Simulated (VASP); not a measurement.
## BaB6: cell size against the level of theory

Which functional gives the lattice of BaB6 as experiment finds it, and is a dearer one worth its cost? The levels: LDA, PBEsol, r2SCAN, r2SCAN + rVV10, rev-vdW-DF2 and vdW-DF-cx. LASPH is on for some levels and off for others; the table marks which. The start is a cell from a database of measured crystal structures.

Main program and level: VASP 6.6.1; LDA; plane waves and PAW (Ba_sv, B), in the first sound run; inputs show where later runs differ.

## 1. Set-up

Before any relaxation, the start is as follows. Symmetry: Pm-3m, No. 221, cubic system. Conventional cell: a = 4.268 Å, b = 4.268 Å, c = 4.268 Å, α = 90.00°, β = 90.00°, γ = 90.00°. Ba has 24 B at 3.14 Å nearest. Nearest to B lie 6 B at 1.77 to 2.50 Å and 4 Ba at 3.14 Å. Farther neighbours are not listed.

As a file:

```cif
data_structure
_symmetry_space_group_name_H-M 'P 1'
_symmetry_Int_Tables_number 1
_cell_length_a 4.2680
_cell_length_b 4.2680
_cell_length_c 4.2680
_cell_angle_alpha 90.000
_cell_angle_beta 90.000
_cell_angle_gamma 90.000
_cell_volume 77.75
loop_
_atom_site_label
_atom_site_type_symbol
_atom_site_fract_x
_atom_site_fract_y
_atom_site_fract_z
_atom_site_occupancy
Ba1 Ba 0.00000 0.00000 0.00000 1
B2 B 0.20700 0.50000 0.50000 1
B3 B 0.50000 0.20700 0.50000 1
B4 B 0.79300 0.50000 0.50000 1
B5 B 0.50000 0.79300 0.50000 1
B6 B 0.50000 0.50000 0.20700 1
B7 B 0.50000 0.50000 0.79300 1
```

## 2. Relaxation with LDA

Properties are meant for the cell that this level of theory prefers, so cell and atoms are relaxed first (ISIF = 3) until forces and stress are small; EDIFFG sets the threshold. LDA, the lowest rung, knows the local density alone.

File INCAR:

```
SYSTEM = BaB6
PREC = Accurate
ENCUT = 520
EDIFF = 1E-06
NELM = 100
ISMEAR = -1
SIGMA = 0.05
LREAL = .FALSE.
ALGO = Normal
GGA = CA
NBANDS = 21
LORBIT = 11
LWAVE = .FALSE.
LCHARG = .FALSE.
KPAR = 8
IBRION = 2
NSW = 60
ISIF = 3
EDIFFG = -0.01
```

File POSCAR:

```
BaB6
1.0
    4.2680000000      0.0000000000      0.0000000000
    0.0000000000      4.2680000000      0.0000000000
    0.0000000000      0.0000000000      4.2680000000
Ba B
1 6
Direct
    0.0000000000      0.0000000000      0.0000000000
    0.2070000000      0.5000000000      0.5000000000
    0.5000000000      0.2070000000      0.5000000000
    0.7930000000      0.5000000000      0.5000000000
    0.5000000000      0.7930000000      0.5000000000
    0.5000000000      0.5000000000      0.2070000000
    0.5000000000      0.5000000000      0.7930000000
```

File KPOINTS:

```
Automatic mesh
0
Gamma
5 5 5
0 0 0
```

Potentials, in the order of the species: Ba_sv and B (PBE family, release 64).

Launch:

```bash
$ mpirun -np 8 vasp_std
```

Output:

```text
[banner, memory and clock lines left out]
running    8 mpi-ranks, on    1 nodes
 distrk:  each k-point on    1 cores,    8 groups
 distr:  one band on    1 cores,    1 groups

 POSCAR found type information on POSCAR BaB
 POSCAR found :  2 types and       7 ions
|                                                                             |
|           W    W    AA    RRRRR   N    N  II  N    N   GGGG   !!!           |
|           W    W   A  A   R    R  NN   N  II  NN   N  G    G  !!!           |
|           W    W  A    A  R    R  N N  N  II  N N  N  G       !!!           |
|           W WW W  AAAAAA  RRRRR   N  N N  II  N  N N  G  GGG   !            |
|           WW  WW  A    A  R   R   N   NN  II  N   NN  G    G                |
|           W    W  A    A  R    R  N    N  II  N    N   GGGG   !!!           |
|                                                                             |
|     For optimal performance we recommend to set                             |
|       NCORE = 2 up to number-of-cores-per-socket                            |
|     NCORE specifies how many cores store one orbital (NPAR=cpu/NCORE).      |
|     This setting can greatly improve the performance of VASP for DFT.       |
|     The default, NCORE=1 might be grossly inefficient on modern             |
|     multi-core architectures or massively parallel machines. Do your        |
|     Unfortunately you need to use the default for GW and RPA                |
|     calculations (for HF NCORE is supported but not extensively tested      |
|     yet).                                                                   |
|                                                                             |

|                                                                             |
|               ----> ADVICE to this user running VASP <----                  |
|                                                                             |
|     You enforced a specific xc type in the INCAR file but a different       |
|     [... a line on the potential file left out ...]
|     I HOPE YOU KNOW WHAT YOU ARE DOING!                                     |
|                                                                             |

 LDA part: xc-table for (Slater(with rela. corr.)+CA(PZ))
 , standard interpolation
 POSCAR, INCAR and KPOINTS ok, starting setup
 FFT: planning ... GRIDC
 FFT: planning ... GRID_SOFT
 FFT: planning ... GRID
 WAVECAR not read
 entering main loop
       N       E                     dE             d eps       ncg     rms          rms(c)
DAV:   1     0.921971115322E+02    0.92197E+02   -0.13147E+04   420   0.121E+03
DAV:   2    -0.479606063278E+02   -0.14016E+03   -0.13332E+03   566   0.226E+02
DAV:   3    -0.533046184638E+02   -0.53440E+01   -0.53128E+01   592   0.418E+01
DAV:   4    -0.533658455101E+02   -0.61227E-01   -0.61182E-01   568   0.442E+00
DAV:   5    -0.533673881842E+02   -0.15427E-02   -0.15426E-02   622   0.538E-01    0.911E+00
DAV:   6    -0.498760893057E+02    0.34913E+01   -0.51838E+00   508   0.137E+01    0.563E+00
DAV:   7    -0.493341254518E+02    0.54196E+00   -0.36176E+00   595   0.945E+00    0.229E+00
DAV:   8    -0.493534558432E+02   -0.19330E-01   -0.69522E-01   522   0.455E+00    0.859E-01
DAV:   9    -0.493182950172E+02    0.35161E-01   -0.10651E-01   535   0.190E+00    0.205E-01
DAV:  10    -0.493192047282E+02   -0.90971E-03   -0.11337E-02   577   0.522E-01    0.128E-01
DAV:  11    -0.493189114595E+02    0.29327E-03   -0.14222E-03   556   0.208E-01    0.605E-02
DAV:  12    -0.493189202275E+02   -0.87680E-05   -0.75695E-05   542   0.522E-02    0.141E-02
DAV:  13    -0.493189173606E+02    0.28670E-05   -0.24933E-05   558   0.281E-02    0.319E-03
DAV:  14    -0.493189171793E+02    0.18131E-06   -0.30080E-06   485   0.106E-02
   1 F= -.49318917E+02 E0= -.49315612E+02  d E =-.493189E+02
 curvature:   0.00 expect dE= 0.000E+00 dE for cont linesearch  0.000E+00
 trial: gam= 0.00000 g(F)=  0.209E-01 g(S)=  0.908E-01 ort = 0.000E+00 (trialstep = 0.100E+01)
 search vector abs. value=  0.112E+00
 bond charge predicted
       N       E                     dE             d eps       ncg     rms          rms(c)
DAV:   1    -0.494900828407E+02   -0.17117E+00   -0.55635E+00   445   0.162E+01    0.221E+00
DAV:   2    -0.493873886745E+02    0.10269E+00   -0.22134E-01   478   0.316E+00    0.879E-01
DAV:   3    -0.493581965231E+02    0.29192E-01   -0.12296E-01   568   0.193E+00    0.160E-01
DAV:   4    -0.493590328673E+02   -0.83634E-03   -0.40980E-03   546   0.349E-01    0.872E-02
DAV:   5    -0.493594594082E+02   -0.42654E-03   -0.61608E-04   668   0.115E-01    0.472E-02
DAV:   6    -0.493595207611E+02   -0.61353E-04   -0.45075E-05   561   0.462E-02    0.693E-03
DAV:   7    -0.493595201848E+02    0.57632E-06   -0.49314E-06   538   0.143E-02
   2 F= -.49359520E+02 E0= -.49357101E+02  d E =-.406030E-01
[...]
3 F= -.49363460E+02 E0= -.49360566E+02  d E =-.445426E-01
[...]
4 F= -.49363446E+02 E0= -.49360584E+02  d E =-.445286E-01
[...]
5 F= -.49363258E+02 E0= -.49360658E+02  d E =0.187874E-03
 trial-energy change:    0.000188  1 .order    0.000204   -0.000797    0.001205
 step:   0.3927(harm=  0.3817)  dis= 0.00096  next Energy=   -49.363610 (dE=-0.164E-03)
 bond charge predicted
       N       E                     dE             d eps       ncg     rms          rms(c)
DAV:   1    -0.493637468506E+02   -0.48913E-03   -0.17695E-02   450   0.798E-01    0.556E-02
DAV:   2    -0.493636357142E+02    0.11114E-03   -0.57418E-04   491   0.163E-01    0.290E-02
DAV:   3    -0.493636087281E+02    0.26986E-04   -0.12755E-04   562   0.685E-02    0.708E-03
DAV:   4    -0.493636086564E+02    0.71669E-07   -0.12895E-05   522   0.217E-02    0.520E-03
DAV:   5    -0.493636087009E+02   -0.44494E-07   -0.21043E-06   360   0.904E-03
   6 F= -.49363609E+02 E0= -.49360856E+02  d E =-.162874E-03
 curvature:  -0.20 expect dE=-0.116E-04 dE for cont linesearch -0.800E-09
 trial: gam=-0.00828 g(F)=  0.690E-05 g(S)=  0.523E-04 ort = 0.187E-05 (trialstep = 0.845E+00)
 search vector abs. value=  0.592E-04
 reached required accuracy - stopping structural energy minimisation
```

It took 8.2 s on 8 MPI ranks of Intel Xeon Platinum 8488C (Sapphire Rapids), shared host; peak memory 1.5 GiB; 59 s of CPU time.

The logs omit lines about the potential files and the build; timing stands in the text.

From OUTCAR (step 2):

```text
ion  position               nearest neighbor table
   1  0.000  0.000  0.000-   2 3.14   3 3.14   4 3.14   5 3.14   6 3.14   7 3.14   2 3.14   3 3.14
                             4 3.14   5 3.14   2 3.14   4 3.14   6 3.14   7 3.14   2 3.14   4 3.14
   2  0.207  0.500  0.500-   4 1.77   3 1.77   5 1.77   6 1.77   7 1.77   1 3.14   1 3.14   1 3.14
                             1 3.14
   3  0.500  0.207  0.500-   5 1.77   4 1.77   2 1.77   6 1.77   7 1.77   1 3.14   1 3.14   1 3.14
                             1 3.14
   4  0.793  0.500  0.500-   2 1.77   3 1.77   5 1.77   6 1.77   7 1.77   1 3.14   1 3.14   1 3.14
                             1 3.14
   5  0.500  0.793  0.500-   3 1.77   2 1.77   4 1.77   6 1.77   7 1.77   1 3.14   1 3.14   1 3.14
                             1 3.14
   6  0.500  0.500  0.207-   7 1.77   3 1.77   4 1.77   5 1.77   2 1.77   1 3.14   1 3.14   1 3.14
                             1 3.14
   7  0.500  0.500  0.793-   6 1.77   3 1.77   4 1.77   5 1.77   2 1.77   1 3.14   1 3.14   1 3.14
                             1 3.14

  LATTYP: Found a simple cubic cell.
 ALAT       =     4.2680000000

 Subroutine GETGRP returns: Found 48 space group operations
 (whereof 48 operations were pure point group operations)

The static configuration has the point symmetry O_h .

 Found     10 irreducible k-points:

   k-points           NKPTS =     10   k-points in BZ     NKDIM =     10   number of bands    NBANDS=     21

   dimension x,y,z NGX =    32 NGY =   32 NGZ =   32
   dimension x,y,z NGXF=    64 NGYF=   64 NGZF=   64

   ENCUT  =  520.0 eV  38.22 Ry    6.18 a.u.   7.94  7.94  7.94*2*pi/ulx,y,z

   NELECT =      28.0000    total number of electrons

 k-points in reciprocal lattice and weights: Automatic mesh
   0.00000000  0.00000000  0.00000000       0.008
   0.20000000  0.00000000  0.00000000       0.048
   0.40000000  0.00000000  0.00000000       0.048
   0.20000000  0.20000000  0.00000000       0.096
   0.40000000  0.20000000  0.00000000       0.192
   0.40000000  0.40000000  0.00000000       0.096
   0.20000000  0.20000000  0.20000000       0.064
   0.40000000  0.20000000  0.20000000       0.192
   0.40000000  0.40000000  0.20000000       0.192
   0.40000000  0.40000000  0.40000000       0.064

 average (electrostatic) potential at core
       1 -33.9280       2 -26.7711       3 -26.7711       4 -26.7711       5 -26.7711
       6 -26.7711       7 -26.7711

 E-fermi :   4.1009

 k-point     1 :       0.0000    0.0000    0.0000
  band No.  band energies     occupation
    ...
     10      -0.8591      2.00000
     11      -0.8591      2.00000
     12       3.8184      1.99299
     13       3.8184      1.99299
     14       3.8184      1.99299
     15       6.9326      0.00000
     16       6.9326      0.00000
     17       6.9326      0.00000
     18       8.0695      0.00000
     19       8.0695      0.00000
    ...

 k-point     2 :       0.2000    0.0000    0.0000
  band No.  band energies     occupation
    ...
     10      -0.7126      2.00000
     11       0.6540      2.00000
     12       3.1815      2.00000
     13       3.1815      2.00000
     14       3.9413      1.92103
     15       5.3059      0.00000
     16       7.7787      0.00000
     17       7.7787      0.00000
     18       8.5731      0.00000
     19      10.1106      0.00000
    ...

 k-point     3 :       0.4000    0.0000    0.0000
  band No.  band energies     occupation
    ...
     10      -0.4279      2.00000
     11       2.3463      2.00000
     12       2.6008      2.00000
     13       2.6008      2.00000
     14       4.0207      1.66521
     15       4.1674      0.41819
     16       7.7890      0.00000
     17       7.7890      0.00000
     18       9.4556      0.00000
     19       9.5483      0.00000
    ...

  Total        0.0502984      0.0502984      0.0502984      0.0000000      0.0000000     -0.0000000
  in kB        1.0723237      1.0723237      1.0723237      0.0000000      0.0000000     -0.0000000
  external PRESSURE =       1.0723237 kB  Pullay stress =       0.0000000 kB

  energy-cutoff  :      520.00
  volume of cell :       75.15
      direct lattice vectors                 reciprocal lattice vectors
     4.220003947  0.000000000  0.000000000     0.236966603 -0.000000000  0.000000000
     0.000000000  4.220003947  0.000000000    -0.000000000  0.236966603 -0.000000000
    -0.000000000  0.000000000  4.220003947    -0.000000000 -0.000000000  0.236966603

 POSITION                                       TOTAL-FORCE (eV/Angst)
 -----------------------------------------------------------------------------------
      0.00000      0.00000      0.00000         0.000000      0.000000     -0.000000
      0.86247      2.11000      2.11000         0.004882      0.000000     -0.000000
      2.11000      0.86247      2.11000         0.000000      0.004882     -0.000000
      3.35753      2.11000      2.11000        -0.004882     -0.000000     -0.000000
      2.11000      3.35753      2.11000        -0.000000     -0.004882     -0.000000
      2.11000      2.11000      0.86247        -0.000000      0.000000      0.004882
      2.11000      2.11000      3.35753         0.000000     -0.000000     -0.004882
 -----------------------------------------------------------------------------------
    total drift:                                0.000000     -0.000000      0.000000

  FREE ENERGIE OF THE ION-ELECTRON SYSTEM (eV)
  ---------------------------------------------------
  free  energy   TOTEN  =       -49.3636087009 eV

  energy  without entropy=      -49.3581041395  energy(sigma->0) =      -49.36085642

 reached required accuracy - stopping structural energy minimisation

 total charge
# of ion       s       p       d       tot
------------------------------------------
    1        2.002   5.609   0.407   8.018
    2        0.682   1.333   0.000   2.015
    3        0.682   1.333   0.000   2.015
    4        0.682   1.333   0.000   2.015
    5        0.682   1.333   0.000   2.015
    6        0.682   1.333   0.000   2.015
    7        0.682   1.333   0.000   2.015
--------------------------------------------------
tot          6.095  13.606   0.407  20.108

[... 3 further parts left out ...]
```

CONTCAR:

```
BaB6
   1.00000000000000
     4.2200039467844075    0.0000000000000000    0.0000000000000000
     0.0000000000000000    4.2200039467844075    0.0000000000000000
    -0.0000000000000000    0.0000000000000000    4.2200039467844075
  Ba              B
     1     6
Direct
     0.0000000000000000    0.0000000000000000    0.0000000000000000
     0.2043777632638906    0.5000000000000000    0.5000000000000000
     0.5000000000000000    0.2043777632638906    0.5000000000000000
     0.7956222367361094    0.5000000000000000    0.5000000000000000
     0.5000000000000000    0.7956222367361094    0.5000000000000000
     0.5000000000000000    0.5000000000000000    0.2043777632638906
     0.5000000000000000    0.5000000000000000    0.7956222367361094
```

The gap is read on the k-mesh alone, so it is an upper bound where the band edges lie off the mesh. Harder data sets than Ba_sv exist (the GW ones), and pressures, volumes and forces can shift noticeably with them. The PAW data sets were made with PBE, though LDA sets exist; this is a small mismatch. The run keeps the 48 symmetry operations of its start, so it cannot find a distortion of lower symmetry.

The steps of the relaxation:

```tsv
step	energy less that of the first step (eV)	largest force (eV/Å)	pressure (GPa)	volume (Å³)
1	0.0000	0.2684	-4.32	77.75
2	-0.0406	0.0386	1.62	74.43
3	-0.0445	0.0499	0.17	75.16
4	-0.0445	0.0441	0.26	75.11
5	-0.0443	0.0788	-0.14	75.21
6	-0.0447	0.0049	0.11	75.15
```

```tsv
conventional cell, symmetrised	before	after	change
a (Å)	4.268	4.220	-1.1 %
b (Å)	4.268	4.220	-1.1 %
c (Å)	4.268	4.220	-1.1 %
volume (Å³/atom)	11.11	10.74	-3.3 %
```

The atoms that moved most (Å, as changes of fractional coordinates times the final cell):

```tsv
atom	dx	dy	dz	length
B2	-0.011	0.000	0.000	0.011
B3	0.000	-0.011	0.000	0.011
B4	0.011	0.000	0.000	0.011
B5	0.000	0.011	0.000	0.011
B7	0.000	0.000	0.011	0.011
B6	0.000	0.000	-0.011	0.011
```

Final coordinates:

```xyz
7
Lattice="4.2200 0.0000 0.0000 0.0000 4.2200 0.0000 0.0000 0.0000 4.2200" Properties=species:S:1:pos:R:3 pbc="T T T"
Ba    0.0000    0.0000    0.0000
B     0.8625    2.1100    2.1100
B     2.1100    0.8625    2.1100
B     3.3575    2.1100    2.1100
B     2.1100    3.3575    2.1100
B     2.1100    2.1100    0.8625
B     2.1100    2.1100    3.3575
```

A gap read on the k-mesh alone can miss the band edges.

Numbers from this step:

```
electrons                       : 28
bands                           : 21
irreducible k-points            : 10
symmetry operations             : 48
free energy (TOTEN)             : -49.36 eV
energy at zero smearing         : -49.36 eV
Fermi energy                    : 4.101 eV
pressure                        : 0.1072 GPa
metallic                        : no
valence top at k                : 0.4, 0, 0
conduction bottom at k          : 0.4, 0, 0
least direct gap at k           : 0.4, 0, 0
SCF cycles over all ionic steps : 42
gap on the k-mesh               : 0.1467 eV
least direct gap on the k-mesh  : 0.1467 eV
```

It ends with a largest force of 0.005 eV/Å and a pressure of 0.11 GPa. The volume lies -3.3 % from that of the database's start, which holds the thermal and zero-point expansion of its experiment. LDA is known to overbind. The conventional cell has a = 4.220 Å.

[end of part 1 of 3]

[Lines on the potential files, build, host, timing and source positions are cut from VASP's logs without a mark.]

[Logs are printed without paths, hosts, clocks, repeated set-up lines and the standing remarks that a program may print on its own settings, such as how far it seeks lower states.]

[Hosts, paths, dates, database ids (printed as entryN), source tags and the programs' standing remarks are cut or masked in the printed files.]

[A measured line is paired with the nearest computed mode of its activity, which favours agreement.]

[In band tables of VASP the shares of atoms and orbitals are scaled to a sum of 1 inside the atoms' spheres.]
